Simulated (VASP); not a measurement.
# YF3 (Waimirite-(Y)): NMR shieldings, part 3 of 3

Wanted: the shieldings and field gradients at the nuclei of YF3 (Waimirite-(Y)). The cell has space group Pnma. The start is a cell from a database of measured crystal structures.

VASP 6.6.1, plane waves and PAW; the level of theory is named at each step.

So far. Step 2 (Ground state): The cell has a gap of 7.65 eV on this mesh and a pressure of -6.8 GPa, which holds the misfit of the given cell and coordinates with this functional, and any error of cutoff, mesh and data sets. Spin-orbit coupling is left out, which can shift or reorder these edges. Forces of up to 0.12 eV/Å remain in these settings, with PBE data sets under LDA.

**3. Shielding tensors (continued)**

Level of this step: chemical shifts by linear response (GIPAW), LDA; plane waves and PAW (Y_sv, F) (VASP).

Parts of OUTCAR (step 3):

```text
 Found     27 irreducible k-points:

   k-points           NKPTS =     27   k-points in BZ     NKDIM =     27   number of bands    NBANDS=     80

   NELECT =     128.0000    total number of electrons

  Total       -8.6160811     -7.7055100     -7.6596169      0.0000000      0.0000000      0.0000000
  in kB      -72.1156219    -64.4942446    -64.1101247      0.0000000      0.0000000      0.0000000
  external PRESSURE =     -66.9066637 kB  Pullay stress =       0.0000000 kB

 POSITION                                       TOTAL-FORCE (eV/Angst)
 -----------------------------------------------------------------------------------
      4.01999      5.14087      4.13554        -0.065902     -0.000000      0.002233
      5.51056      1.71362      1.93789         0.065902     -0.000000      0.002233
      0.84314      5.14087      2.45741        -0.065902     -0.000000     -0.002233
      2.33371      1.71362      0.25976         0.065902     -0.000000     -0.002233
      1.04963      2.98651      1.65044        -0.098503      0.052590      0.031133
      2.12722      3.86799      3.84809         0.098503     -0.052590      0.031133
      4.22648      0.44074      0.54721        -0.098503     -0.052590     -0.031133
      5.30407      6.41376      2.74486         0.098503      0.052590     -0.031133
      5.30407      3.86799      2.74486         0.098503     -0.052590     -0.031133
      4.22648      2.98651      0.54721        -0.098503      0.052590     -0.031133
      2.12722      6.41376      3.84809         0.098503      0.052590      0.031133
      1.04963      0.44074      1.65044        -0.098503     -0.052590      0.031133
      3.03262      5.14087      1.79768        -0.033279     -0.000000     -0.018595
      0.14423      1.71362      3.99533         0.033279     -0.000000     -0.018595
      6.20947      5.14087      0.39997        -0.033279     -0.000000      0.018595
      3.32108      1.71362      2.59762         0.033279     -0.000000      0.018595
 -----------------------------------------------------------------------------------
    total drift:                                0.000000      0.000000     -0.000000

 Electric field gradients after diagonalization (V/A^2)
 (convention: |V_zz| > |V_xx| > |V_yy|)
----------------------------------------------------------------------
 ion       V_xx      V_yy      V_zz     asymmetry (V_yy - V_xx)/ V_zz
----------------------------------------------------------------------
   1     -53.225   -10.466    63.691       0.671
   2     -53.225   -10.466    63.691       0.671
   3     -53.225   -10.466    63.691       0.671
   4     -53.225   -10.466    63.691       0.671
   5      36.307    14.575   -50.882       0.427
   6      36.307    14.575   -50.882       0.427
   7      36.307    14.575   -50.882       0.427
   8      36.307    14.575   -50.882       0.427
   9      36.307    14.575   -50.882       0.427
  10      36.307    14.575   -50.882       0.427
  11      36.307    14.575   -50.882       0.427
  12      36.307    14.575   -50.882       0.427
  13      37.552    17.060   -54.612       0.375
  14      37.552    17.060   -54.612       0.375
  15      37.552    17.060   -54.612       0.375
  16      37.552    17.060   -54.612       0.375
----------------------------------------------------------------------

  ORBITAL MAGNETIC SUSCEPTIBILITY, excluding core contribution
 -------------------------------------------------------------
  Approximate magnetic susceptibility, pGv (10^-6 cm^3/mole)
     1       -112.507520          0.000000         -0.000000
     2          0.000000       -111.147656          0.000000
     3          0.000000          0.000000       -111.081568
 -------------------------------------------------------------
  Approximate magnetic susceptibility, vGv (10^-6 cm^3/mole)
     1       -113.642578          0.000000          0.000000
     2          0.000000       -111.479059          0.000000
     3          0.000000          0.000000       -111.935319

  CSA tensor (J. Mason, Solid State Nucl. Magn. Reson. 2, 285 (1993))
  for chemical shielding  (including the isotropic core contribution)

  BDIR labels direction of applied magnetic field (i.e. B0)
  For BDIR==1, B0 along x-axis, etc.
  Induced field listed along cartesian directions for each BDIR
 ------------------------------------------------------------------------------------------
                 EXCLUDING G=0 CONTRIBUTION              INCLUDING G=0 CONTRIBUTION
 ------------------------------------------------------------------------------------------
  ion  BDIR            X           Y           Z                X           Y           Z
          (   iso_shield        span        skew ) (   iso_shield        span        skew )
 ------------------------------------------------------------------------------------------
    1     1    2748.2866     -0.0000    -44.8401        2757.6918     -0.0000    -44.8401
          2       0.0000   2684.4023     -0.0000           0.0000   2693.7086     -0.0000
          3     -41.3803     -0.0000   2661.9210         -41.3803     -0.0000   2671.2225
          (    2698.2033    122.0368      0.3393 ) (    2707.5410    122.1102      0.3398 )

    2     1    2748.2866     -0.0000     44.8401        2757.6918     -0.0000     44.8401
          2       0.0000   2684.4023     -0.0000           0.0000   2693.7086     -0.0000
          3      41.3803     -0.0000   2661.9210          41.3803     -0.0000   2671.2225
          (    2698.2033    122.0368      0.3393 ) (    2707.5410    122.1102      0.3398 )

    3     1    2748.2866      0.0000     44.8401        2757.6918      0.0000     44.8401
          2       0.0000   2684.4023     -0.0000           0.0000   2693.7086     -0.0000
          3      41.3803     -0.0000   2661.9210          41.3803     -0.0000   2671.2225
          (    2698.2033    122.0368      0.3393 ) (    2707.5410    122.1102      0.3398 )

    4     1    2748.2866     -0.0000    -44.8401        2757.6918     -0.0000    -44.8401
          2       0.0000   2684.4023     -0.0000           0.0000   2693.7086     -0.0000
          3     -41.3803     -0.0000   2661.9210         -41.3803     -0.0000   2671.2225
          (    2698.2033    122.0368      0.3393 ) (    2707.5410    122.1102      0.3398 )

    5     1     126.2715      5.0774    -20.5257         135.6767      5.0774    -20.5257
          2       3.8023    156.8949     29.3334           3.8023    166.2012     29.3334
          3     -19.3457     29.5812    136.2628         -19.3457     29.5812    145.5643
          (     139.8097     78.1955      0.0159 ) (     149.1474     78.1622      0.0148 )

    6     1     126.2715      5.0774     20.5257         135.6767      5.0774     20.5257
          2       3.8023    156.8949    -29.3334           3.8023    166.2012    -29.3334
          3      19.3457    -29.5812    136.2628          19.3457    -29.5812    145.5643
          (     139.8097     78.1955      0.0159 ) (     149.1474     78.1622      0.0148 )

    7     1     126.2715     -5.0774     20.5257         135.6767     -5.0774     20.5257
          2      -3.8023    156.8949     29.3334          -3.8023    166.2012     29.3334
          3      19.3457     29.5812    136.2628          19.3457     29.5812    145.5643
          (     139.8097     78.1955      0.0159 ) (     149.1474     78.1622      0.0148 )

    8     1     126.2715     -5.0774    -20.5257         135.6767     -5.0774    -20.5257
          2      -3.8023    156.8949    -29.3334          -3.8023    166.2012    -29.3334
          3     -19.3457    -29.5812    136.2628         -19.3457    -29.5812    145.5643
          (     139.8097     78.1955      0.0159 ) (     149.1474     78.1622      0.0148 )

    9     1     126.2715      5.0774    -20.5257         135.6767      5.0774    -20.5257
          2       3.8023    156.8949     29.3334           3.8023    166.2012     29.3334
          3     -19.3457     29.5812    136.2628         -19.3457     29.5812    145.5643
          (     139.8097     78.1955      0.0159 ) (     149.1474     78.1622      0.0148 )

   10     1     126.2715      5.0774     20.5257         135.6767      5.0774     20.5257
          2       3.8023    156.8949    -29.3334           3.8023    166.2012    -29.3334
          3      19.3457    -29.5812    136.2628          19.3457    -29.5812    145.5643
          (     139.8097     78.1955      0.0159 ) (     149.1474     78.1622      0.0148 )

   11     1     126.2715     -5.0774     20.5257         135.6767     -5.0774     20.5257
          2      -3.8023    156.8949     29.3334          -3.8023    166.2012     29.3334
          3      19.3457     29.5812    136.2628          19.3457     29.5812    145.5643
          (     139.8097     78.1955      0.0159 ) (     149.1474     78.1622      0.0148 )

   12     1     126.2715     -5.0774    -20.5257         135.6767     -5.0774    -20.5257
          2      -3.8023    156.8949    -29.3334          -3.8023    166.2012    -29.3334
          3     -19.3457    -29.5812    136.2628         -19.3457    -29.5812    145.5643
          (     139.8097     78.1955      0.0159 ) (     149.1474     78.1622      0.0148 )

   13     1     187.8137      0.0000    -63.7141         197.2189      0.0000    -63.7141
          2       0.0000     67.8660      0.0000           0.0000     77.1724      0.0000
          3     -51.9809      0.0000    189.8424         -51.9809      0.0000    199.1440
          (     148.5074    178.8184      0.2942 ) (     157.8451    178.8646      0.2938 )

   14     1     187.8137      0.0000     63.7141         197.2189      0.0000     63.7141
          2       0.0000     67.8660      0.0000           0.0000     77.1724      0.0000
          3      51.9809      0.0000    189.8424          51.9809      0.0000    199.1440
          (     148.5074    178.8184      0.2942 ) (     157.8451    178.8646      0.2938 )

   15     1     187.8137      0.0000     63.7141         197.2189      0.0000     63.7141
          2       0.0000     67.8660      0.0000           0.0000     77.1724      0.0000
          3      51.9809      0.0000    189.8424          51.9809      0.0000    199.1440
          (     148.5074    178.8184      0.2942 ) (     157.8451    178.8646      0.2938 )

   16     1     187.8137      0.0000    -63.7141         197.2189      0.0000    -63.7141
          2       0.0000     67.8660      0.0000           0.0000     77.1724      0.0000
          3     -51.9809      0.0000    189.8424         -51.9809      0.0000    199.1440
          (     148.5074    178.8184      0.2942 ) (     157.8451    178.8646      0.2938 )
 ------------------------------------------------------------------------------------------

[... 7 parts as in an earlier step ...]

[... 2 further parts left out ...]
```

The atoms bear forces, and field gradients depend strongly on their positions.

This step gave:

```yaml
free_energy_toten: -123.5649 eV
fermi_energy: -0.5424 eV
pressure: -6.691 GPa
gap_on_the_k_mesh: 7.642 eV
least_direct_gap_on_the_k_mesh: 7.703 eV
```

Valence and core; the G = 0 term is that of a spherical sample. NMR shielding, by row:

```
atom  isotropic shielding (ppm)  span (ppm)    skew  isotropic shielding without the G = 0 term (ppm)
  Y1                       2708       122.1  0.3398                                              2698
  Y2                       2708       122.1  0.3398                                              2698
  Y3                       2708       122.1  0.3398                                              2698
  Y4                       2708       122.1  0.3398                                              2698
  F5                      149.1       78.16  0.0148                                             139.8
  F6                      149.1       78.16  0.0148                                             139.8
  F7                      149.1       78.16  0.0148                                             139.8
  F8                      149.1       78.16  0.0148                                             139.8
  F9                      149.1       78.16  0.0148                                             139.8
 F10                      149.1       78.16  0.0148                                             139.8
 F11                      149.1       78.16  0.0148                                             139.8
 F12                      149.1       78.16  0.0148                                             139.8
 F13                      157.8       178.9  0.2938                                             148.5
 F14                      157.8       178.9  0.2938                                             148.5
 F15                      157.8       178.9  0.2938                                             148.5
 F16                      157.8       178.9  0.2938                                             148.5
```

Electric field gradients, by row:

```
atom  Vxx (V/Å²)  Vyy (V/Å²)  Vzz (V/Å²)  asymmetry
  Y1      -53.23      -10.47       63.69      0.671
  Y2      -53.23      -10.47       63.69      0.671
  Y3      -53.23      -10.47       63.69      0.671
  Y4      -53.23      -10.47       63.69      0.671
  F5       36.31       14.57      -50.88      0.427
  F6       36.31       14.57      -50.88      0.427
  F7       36.31       14.57      -50.88      0.427
  F8       36.31       14.57      -50.88      0.427
  F9       36.31       14.57      -50.88      0.427
 F10       36.31       14.57      -50.88      0.427
 F11       36.31       14.57      -50.88      0.427
 F12       36.31       14.57      -50.88      0.427
 F13       37.55       17.06      -54.61      0.375
 F14       37.55       17.06      -54.61      0.375
 F15       37.55       17.06      -54.61      0.375
 F16       37.55       17.06      -54.61      0.375
```

**4. What came out**

```
Y, isotropic shielding : 2707.5 ppm
F, isotropic shielding : 149.1, 157.8 ppm
```

In words: At LDA the isotropic shieldings are Y 2707.5 ppm; F 149.1, 157.8 ppm. The widest tensor is that of F13, with a span (largest less smallest principal value) of 179 ppm. The largest field gradient is Vzz = 63.7 V/Å² at Y1. Shifts were not obtained, since a shift is the shielding of a reference compound, computed alike, less these values; differences between sites of one element need no reference, and the more shielded site has the lower shift. The G = 0 term is the part set by the sample's shape, taken here for a sphere. Spin-orbit effects on the shifts of and near heavy atoms are left out. No finer mesh was run. The cell has space group Pnma. The given cell is kept, although it stands at -6.7 GPa at LDA and ENCUT = 520 eV, which holds the mismatch of the given cell with this functional and any basis-set error. The atoms weren't relaxed and carry forces of up to 0.12 eV/Å at LDA in the first shielding run, so the numbers belong to the given coordinates, and a relaxation would change them.

What the underlying runs cost (VASP, LDA, YF3, 16 atoms, cutoff 520 eV), all on 8 MPI ranks of Intel Xeon 6975P-C (Granite Rapids), shared host:

| run | k-mesh | wall time |
| --- | --- | --- |
| SCF | 3×3×4 | 22 s |
| NMR shieldings and field gradients | 4×4×4 | 28 min |

[Lines on the potential files, build, host, timing and source positions are cut from VASP's logs without a mark.]

[Logs are printed without paths, hosts, clocks, repeated set-up lines and the standing remarks that a program may print on its own settings, such as how far it seeks lower states.]

[Hosts, paths, dates, database ids (printed as entryN), source tags and the programs' standing remarks are cut or masked in the printed files.]
